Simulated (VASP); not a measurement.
# Cu3Sn (Pmmn) in VASP: a series of runs

The runs below take Cu3Sn through single point, with PBEsol.

All numbers are computed with VASP 6.6.1; they aren't measurements. Logs are shortened: lines on timing, memory, paths and dates and some standing lists are left out, and cuts for length are marked.

### Step 1. The cell of the first run

Symmetry: Pmmn, No. 59, orthorhombic system. Conventional cell: a = 4.247 Å, b = 5.397 Å, c = 4.660 Å, α = 90.00°, β = 90.00°, γ = 90.00°. Within 3.5 Å of Cu (site symmetry mm2) lie 8 Cu at 2.63 to 2.69 Å and 4 Sn at 2.63 to 2.70 Å. Cu (site symmetry m) has 8 Cu at 2.63 to 2.70 Å and 4 Sn at 2.63 to 2.69 Å within 3.5 Å. Sn (site symmetry mm2) has 12 Cu at 2.63 to 2.70 Å within 3.5 Å.

### Step 2. Single point, PBEsol

INCAR

```
SYSTEM = Cu3Sn
PREC = Accurate
ENCUT = 520
EDIFF = 1E-7
ISMEAR = -1
SIGMA = 0.1
LREAL = .False.
LASPH = .True.
NELM = 100
ALGO = Normal
ISIF = 2
LWAVE = .False.
LCHARG = .False.
GGA = PS
NBANDS = 57
```

KPOINTS

```
regular mesh
0
Gamma
  6 5 6
  0 0 0
```

POSCAR

```
Cu3Sn
1.0
    4.2467655132      0.0000000000      0.0000000000
    0.0000000000      5.3969311730      0.0000000000
    0.0000000000      0.0000000000      4.6596454936
Cu Sn
6 2
Direct
    0.5000000000      0.0000000000      0.3330000000
    0.0000000000      0.5000000000      0.6670000000
    0.0000000000      0.2500000000      0.1670000000
    0.0000000000      0.7500000000      0.1670000000
    0.5000000000      0.7500000000      0.8330000000
    0.5000000000      0.2500000000      0.8330000000
    0.0000000000      0.0000000000      0.6670000000
    0.5000000000      0.5000000000      0.3330000000
```

Potentials or basis: VASP PAW PBE potentials, release 64 (Cu, Sn_d).

Launch:

```console
> cat potpaw_PBE.64/Cu/POTCAR potpaw_PBE.64/Sn_d/POTCAR > POTCAR
> mpirun -np 1 vasp_std > vasp.out
```

OUTCAR:

```text
SYSTEM = Cu3Sn
   PREC = Accurate
   ENCUT = 520
   EDIFF = 1E-7
   ISMEAR = -1
   LREAL = .False.
   LASPH = .True.
   NELM = 100
   ISIF = 2
   GGA = PS

 ion  position               nearest neighbor table
   1  0.500  0.000  0.333-   3 2.63   4 2.63   3 2.63   4 2.63   7 2.63   7 2.63   6 2.69   6 2.69
                             5 2.69   5 2.69   8 2.70   8 2.70
   2  0.000  0.500  0.667-   5 2.63   6 2.63   5 2.63   6 2.63   8 2.63   8 2.63   4 2.69   4 2.69
                             3 2.69   3 2.69   7 2.70   7 2.70
   3  0.000  0.250  0.167-   1 2.63   8 2.63   1 2.63   8 2.63   6 2.63   6 2.63   7 2.69   7 2.69
                             2 2.69   2 2.69   4 2.70   4 2.70
   4  0.000  0.750  0.167-   1 2.63   8 2.63   1 2.63   8 2.63   5 2.63   5 2.63   7 2.69   7 2.69
                             2 2.69   2 2.69   3 2.70   3 2.70
   5  0.500  0.750  0.833-   2 2.63   7 2.63   2 2.63   7 2.63   4 2.63   4 2.63   8 2.69   1 2.69
                             8 2.69   1 2.69   6 2.70   6 2.70
   6  0.500  0.250  0.833-   2 2.63   7 2.63   2 2.63   7 2.63   3 2.63   3 2.63   8 2.69   1 2.69
                             8 2.69   1 2.69   5 2.70   5 2.70
   7  0.000  0.000  0.667-   5 2.63   6 2.63   5 2.63   6 2.63   1 2.63   1 2.63   4 2.69   3 2.69
                             4 2.69   3 2.69   2 2.70   2 2.70
   8  0.500  0.500  0.333-   3 2.63   4 2.63   3 2.63   4 2.63   2 2.63   2 2.63   6 2.69   5 2.69
                             6 2.69   5 2.69   1 2.70   1 2.70

  LATTYP: Found a simple orthorhombic cell.
 ALAT       =     4.2467655132
 B/A-ratio  =     1.0972222222
 C/A-ratio  =     1.2708333333

  Lattice vectors:

 A1 = (  -4.2467655132,   0.0000000000,   0.0000000000)
 A2 = (   0.0000000000,   0.0000000000,   4.6596454936)
 A3 = (   0.0000000000,   5.3969311730,   0.0000000000)

Analysis of symmetry for initial positions (statically):
=====================================================================
 Subroutine PRICEL returns:
 Original cell was already a primitive cell.

 Routine SETGRP: Setting up the symmetry group for a
 simple orthorhombic supercell.

 Subroutine GETGRP returns: Found  8 space group operations
 (whereof  4 operations were pure point group operations)
 out of a pool of  8 trial point group operations.

The static configuration has the point symmetry C_2v.
 The point group associated with its full space group is D_2h.

Analysis of symmetry for dynamics (positions and initial velocities):
=====================================================================
 Subroutine PRICEL returns:
 Original cell was already a primitive cell.

 Routine SETGRP: Setting up the symmetry group for a
 simple orthorhombic supercell.

 Subroutine GETGRP returns: Found  8 space group operations
 (whereof  4 operations were pure point group operations)
 out of a pool of  8 trial point group operations.

The dynamic configuration has the point symmetry C_2v.
[... 119 lines left out ...]
   ISYM   =      2    0-nonsym 1-usesym 2-fastsym
   POTIM  = 0.5000    time-step for ionic-motion
   TEBEG  =    0.0;   TEEND  =   0.0 temperature during run
   PSTRESS=    0.0 pullay stress
   NELECT =      94.0000    total number of electrons
   NUPDOWN=      -1.0000    fix difference up-down
   EMIN   =  10.00;   EMAX   =-10.00  energy-range for DOS
   EFERMI =   0.00;   METHOD = LEGACY
   ISMEAR =    -1;   SIGMA  =   0.10  broadening in eV -4-tet -1-fermi 0-gaus
   EFERMI_NEDOS =   21; number of points for ismear=-14 and -15
   IALGO  =     38    algorithm
   IMIX   =      4    mixing-type and parameters
     AMIX     =   0.40;   BMIX     =  1.00
     AMIX_MAG =   1.60;   BMIX_MAG =  1.00
  volume/ion in A,a.u.               =      13.35        90.09
  Fermi-wavevector in a.u.,A,eV,Ry     =   1.568910  2.964810 33.490460  2.461479
  Thomas-Fermi vector in A             =   2.670871
   LORBIT       =      0    0 simple, 1 ext, 2 COOP (PROOUT), +10 PAW based schemes
   GGA     = PS    functional components
   LHFCALC =     F    Hartree Fock is set to
   AEXX    =    0.0000 exact exchange contribution
   IVDW    =     0    specifies the selected vdW correction
   LEPSILON=     F    determine dielectric tensor
   LRPA    =     F    only Hartree local field effects (RPA)
 non-spin polarized calculation
  energy-cutoff  :      520.00
  volume of cell :      106.80
 maximum number of plane-waves:      2896
 NGX is ok and might be reduce to    32
   NGX = 15   NGY = 21   NGZ = 17

 number of electron      94.0000049 magnetization

 Free energy of the ion-electron system (eV)
  ---------------------------------------------------
  ext. energy  EPLUGINS =         0.00000000
  ---------------------------------------------------
  free energy    TOTEN  =       -34.39815427 eV

  energy without entropy =      -34.34175669  energy(sigma->0) =      -34.36995548

 E-fermi :   9.8778     XC(G=0): -12.8060

 val. band max:        9.8655214658   @ k =   0.1667   0.4000   0.0000
 cond. band min:       9.9365688085   @ k =   0.0000   0.4000   0.3333
 fundamental gap:      0.0710473427
 Fermi energy:         9.8778139131

 k-point     1 :       0.0000    0.0000    0.0000
  band No.  band energies     occupation
      1     -11.6884      2.00000
      2     -11.6796      2.00000
      3     -11.6668      2.00000
      4     -11.6650      2.00000
      5     -11.6569      2.00000
      6     -11.6527      2.00000
[... 1429 lines left out ...]
     56      16.1898      0.00000
     57      17.7482      0.00000

 [... further k-points ...]
[... 5 lines left out ...]
  --------------------------------------------------------------------------------------
  -------------------------------------------------------------------------------------
  Total        4.1450009      3.4381026      2.8948953      0.0000000      0.0000000      0.0000000
  in kB       62.1837883     51.5788172     43.4295578      0.0000000      0.0000000      0.0000000
  external PRESSURE =      52.3973878 kB  Pullay stress =       0.0000000 kB

 VOLUME and BASIS-vectors are now :
 -----------------------------------------------------------------------------
  energy-cutoff  :      520.00
  volume of cell :      106.80
      direct lattice vectors                 reciprocal lattice vectors
     4.246765513  0.000000000  0.000000000     0.235473326  0.000000000  0.000000000
     0.000000000  5.396931173  0.000000000     0.000000000  0.185290486  0.000000000
     0.000000000  0.000000000  4.659645494     0.000000000  0.000000000  0.214608601

 POSITION                                       TOTAL-FORCE (eV/Angst)
 -----------------------------------------------------------------------------------
      2.12338      0.00000      1.55166         0.000000      0.000000     -0.588155
      0.00000      2.69847      3.10798         0.000000      0.000000      0.588155
      0.00000      1.34923      0.77816         0.000000     -0.051687     -0.356105
      0.00000      4.04770      0.77816         0.000000      0.051687     -0.356105
      2.12338      4.04770      3.88148         0.000000     -0.051687      0.356105
      2.12338      1.34923      3.88148         0.000000      0.051687      0.356105
      0.00000      0.00000      3.10798         0.000000      0.000000      0.286545
      2.12338      2.69847      1.55166         0.000000      0.000000     -0.286545
 -----------------------------------------------------------------------------------
    total drift:                                0.000000     -0.000000      0.000000

  FREE ENERGIE OF THE ION-ELECTRON SYSTEM (eV)
  ---------------------------------------------------
  free  energy   TOTEN  =       -34.3981542698 eV

  energy  without entropy=      -34.3417566943  energy(sigma->0) =      -34.36995548
```

OSZICAR:

```text
N       E                     dE             d eps       ncg     rms          rms(c)
DAV:   1     0.993717529248E+03    0.99372E+03   -0.40369E+04  5528   0.299E+03
DAV:   2     0.142547910068E+03   -0.85117E+03   -0.82297E+03  5472   0.658E+02
DAV:   3    -0.319729282502E+02   -0.17452E+03   -0.16704E+03  5488   0.285E+02
DAV:   4    -0.413110770445E+02   -0.93381E+01   -0.91882E+01  6386   0.861E+01
[... 10 lines left out ...]
DAV:  15    -0.343981575839E+02    0.48202E-05   -0.30762E-05  7199   0.694E-02    0.137E-02
DAV:  16    -0.343981555630E+02    0.20209E-05   -0.33481E-06  8070   0.187E-02    0.697E-03
DAV:  17    -0.343981540978E+02    0.14652E-05   -0.28880E-06  6749   0.288E-02    0.138E-03
DAV:  18    -0.343981542348E+02   -0.13695E-06   -0.77939E-07  5304   0.102E-02    0.679E-04
DAV:  19    -0.343981542698E+02   -0.35043E-07   -0.62169E-08  3047   0.444E-03
   1 F= -.34398154E+02 E0= -.34369955E+02  d E =-.563976E-01
```

stdout:

```text
POSCAR found type information on POSCAR CuSn
 POSCAR found :  2 types and       8 ions
 scaLAPACK will be used
 -----------------------------------------------------------------------------
|                                                                             |
|                                                                             |
|     You enforced a specific xc type in the INCAR file but a different       |
|     I HOPE YOU KNOW WHAT YOU ARE DOING!                                     |
|                                                                             |
 -----------------------------------------------------------------------------

 LDA part: xc-table for (Slater+PW92), standard interpolation
 POSCAR, INCAR and KPOINTS ok, starting setup
 FFT: planning ... GRIDC
 FFT: planning ... GRID_SOFT
 FFT: planning ... GRID
 WAVECAR not read
 entering main loop
```

It took 5.5 min on 1 thread of Intel Xeon 8259CL, shared host; peak memory 0.35 GiB.

Results:

```
Free energy            : -34.3982 eV
Pressure               : 5.2 GPa
Largest force          : 0.588 eV/Å
Band gap on the k mesh : zero (bands 47 and 48 overlap by 3.56 eV)
```

Forces in eV/Å, atoms in the order of the input:
```
Cu   0.000  0.000 -0.588
Cu   0.000  0.000  0.588
Cu   0.000 -0.052 -0.356
Cu   0.000  0.052 -0.356
Cu   0.000 -0.052  0.356
Cu   0.000  0.052  0.356
Sn   0.000  0.000  0.287
Sn   0.000  0.000 -0.287
```

Levels at points of the mesh, in eV from the Fermi level:
| k point | band 43 | band 44 | band 45 | band 46 | band 47 | band 48 | band 49 | band 50 | band 51 | band 52 |
| --- | --- | --- | --- | --- | --- | --- | --- | --- | --- | --- |
| (0.00, 0.00, 0.00) | -2.42 | -2.08 | -1.81 | -1.00 | 0.91 | 1.88 | 2.18 | 2.54 | 3.03 | 3.32 |
| (0.50, 0.00, 0.00) | -1.95 | -1.95 | -1.58 | -1.58 | -1.31 | -1.31 | 1.55 | 1.55 | 4.73 | 4.73 |
| (0.00, 0.00, 0.50) | -2.01 | -1.84 | -1.47 | -0.78 | 0.15 | 0.31 | 1.11 | 2.17 | 3.95 | 4.54 |
| (0.50, 0.00, 0.50) | -2.49 | -2.49 | -2.04 | -2.04 | -1.85 | -1.85 | 1.13 | 1.13 | 2.02 | 2.02 |

Caveat: the cell stands under pressure; the PAW data sets were made with another functional, which shifts forces and pressure a little; spin-orbit coupling is left out, which moves the levels of the heavy elements.

### Step 3. Single point, PBEsol

This run uses another cell than the first one, of 13.77 Å³/atom.

INCAR

```
SYSTEM = Cu3Sn
PREC = Accurate ; ENCUT = 520
EDIFF = 1E-7 ; ISMEAR = -1
SIGMA = 0.1 ; LREAL = .FALSE.
LASPH = .TRUE. ; NELM = 100
ALGO = Normal ; ISIF = 2
LWAVE = .FALSE. ; LCHARG = .FALSE.
GGA = PS ; NBANDS = 57
```

KPOINTS

```
regular mesh
0
G
  6 5 6
  0 0 0
```

Edit POSCAR of step 2 so:

```diff
@@ -2,5 +2,5 @@
 1.0
-    4.2467655132      0.0000000000      0.0000000000
-    0.0000000000      5.3969311730      0.0000000000
-    0.0000000000      0.0000000000      4.6596454936
+    4.2910058378      0.0000000000      0.0000000000
+    0.0000000000      5.4531532522      0.0000000000
+    0.0000000000      0.0000000000      4.7081869609
 Cu Sn
```

Potentials or basis: VASP PAW PBE potentials, release 64 (Cu, Sn_d).

Launch:

```console
> cat potpaw_PBE.64/Cu/POTCAR potpaw_PBE.64/Sn_d/POTCAR > POTCAR
> mpirun -np 1 vasp_std > vasp.out
```

OUTCAR:

```text
SYSTEM = Cu3Sn
   PREC = Accurate
   ENCUT = 520
   EDIFF = 1E-7
   ISMEAR = -1
   LREAL = .FALSE.
   LASPH = .TRUE.
   NELM = 100
   ISIF = 2
   GGA = PS

 ion  position               nearest neighbor table
   1  0.500  0.000  0.333-   3 2.66   4 2.66   3 2.66   4 2.66   7 2.66   7 2.66   6 2.72   6 2.72
                             5 2.72   5 2.72   8 2.73   8 2.73
   2  0.000  0.500  0.667-   5 2.66   6 2.66   5 2.66   6 2.66   8 2.66   8 2.66   4 2.72   4 2.72
                             3 2.72   3 2.72   7 2.73   7 2.73
   3  0.000  0.250  0.167-   1 2.66   8 2.66   1 2.66   8 2.66   6 2.66   6 2.66   7 2.72   7 2.72
                             2 2.72   2 2.72   4 2.73   4 2.73
   4  0.000  0.750  0.167-   1 2.66   8 2.66   1 2.66   8 2.66   5 2.66   5 2.66   7 2.72   7 2.72
                             2 2.72   2 2.72   3 2.73   3 2.73
   5  0.500  0.750  0.833-   2 2.66   7 2.66   2 2.66   7 2.66   4 2.66   4 2.66   8 2.72   1 2.72
                             8 2.72   1 2.72   6 2.73   6 2.73
   6  0.500  0.250  0.833-   2 2.66   7 2.66   2 2.66   7 2.66   3 2.66   3 2.66   8 2.72   1 2.72
                             8 2.72   1 2.72   5 2.73   5 2.73
   7  0.000  0.000  0.667-   5 2.66   6 2.66   5 2.66   6 2.66   1 2.66   1 2.66   4 2.72   3 2.72
                             4 2.72   3 2.72   2 2.73   2 2.73
   8  0.500  0.500  0.333-   3 2.66   4 2.66   3 2.66   4 2.66   2 2.66   2 2.66   6 2.72   5 2.72
[... 210 lines left out ...]
      1     -12.0809      2.00000
      2     -12.0736      2.00000
      3     -12.0632      2.00000
      4     -12.0614      2.00000
      5     -12.0533      2.00000
      6     -12.0497      2.00000
[... 1429 lines left out ...]
     56      15.6045      0.00000
     57      17.1336      0.00000

 [... further k-points ...]
[... 5 lines left out ...]
  --------------------------------------------------------------------------------------
  -------------------------------------------------------------------------------------
  Total        0.9164461      0.5004681     -0.0233874      0.0000000      0.0000000      0.0000000
  in kB       13.3277551      7.2782415     -0.3401202      0.0000000      0.0000000      0.0000000
  external PRESSURE =       6.7552921 kB  Pullay stress =       0.0000000 kB

 VOLUME and BASIS-vectors are now :
 -----------------------------------------------------------------------------
  energy-cutoff  :      520.00
  volume of cell :      110.17
      direct lattice vectors                 reciprocal lattice vectors
     4.291005838  0.000000000  0.000000000     0.233045593  0.000000000  0.000000000
     0.000000000  5.453153252  0.000000000     0.000000000  0.183380139  0.000000000
     0.000000000  0.000000000  4.708186961     0.000000000  0.000000000  0.212395983

 POSITION                                       TOTAL-FORCE (eV/Angst)
 -----------------------------------------------------------------------------------
      2.14550      0.00000      1.56783         0.000000      0.000000     -0.530171
      0.00000      2.72658      3.14036         0.000000      0.000000      0.530171
      0.00000      1.36329      0.78627         0.000000     -0.044168     -0.324283
      0.00000      4.08986      0.78627         0.000000      0.044168     -0.324283
      2.14550      4.08986      3.92192        -0.000000     -0.044168      0.324283
      2.14550      1.36329      3.92192        -0.000000      0.044168      0.324283
      0.00000      0.00000      3.14036         0.000000      0.000000      0.269081
      2.14550      2.72658      1.56783         0.000000      0.000000     -0.269081
 -----------------------------------------------------------------------------------
    total drift:                                0.000000      0.000000      0.000000

  FREE ENERGIE OF THE ION-ELECTRON SYSTEM (eV)
  ---------------------------------------------------
  free  energy   TOTEN  =       -34.4618315509 eV

  energy  without entropy=      -34.4041217124  energy(sigma->0) =      -34.43297663
```

stdout:

```text
POSCAR found type information on POSCAR CuSn
 POSCAR found :  2 types and       8 ions
 scaLAPACK will be used
 -----------------------------------------------------------------------------
|                                                                             |
|                                                                             |
|     You enforced a specific xc type in the INCAR file but a different       |
|     I HOPE YOU KNOW WHAT YOU ARE DOING!                                     |
|                                                                             |
 -----------------------------------------------------------------------------

 LDA part: xc-table for (Slater+PW92), standard interpolation
 POSCAR, INCAR and KPOINTS ok, starting setup
 FFT: planning ... GRIDC
 FFT: planning ... GRID_SOFT
 FFT: planning ... GRID
 WAVECAR not read
 entering main loop
```

Run time: 5.9 min. Hardware: 1 thread of Intel Xeon 8259CL, shared host; peak memory 0.35 GiB.

Results:

| Item | Value |
| --- | --- |
| Free energy | -34.4618 eV |
| Pressure | 0.7 GPa |
| Largest force | 0.530 eV/Å |
| Band gap on the k mesh | zero (bands 47 and 48 overlap by 3.47 eV) |

Forces on the atoms (eV/Å):
```
Cu   0.000  0.000 -0.530
Cu   0.000  0.000  0.530
Cu   0.000 -0.044 -0.324
Cu   0.000  0.044 -0.324
Cu   0.000 -0.044  0.324
Cu   0.000  0.044  0.324
Sn   0.000  0.000  0.269
Sn   0.000  0.000 -0.269
```

Stress tensor (GPa, compression positive):
```
 1.33  0.00  0.00
 0.00  0.73  0.00
 0.00  0.00 -0.03
```

Caveat: the PAW data sets were made with another functional, which shifts forces and pressure a little; spin-orbit coupling is left out, which moves the levels of the heavy elements.

The gap in the log of VASP goes by the Fermi energy; the results here count the filled bands.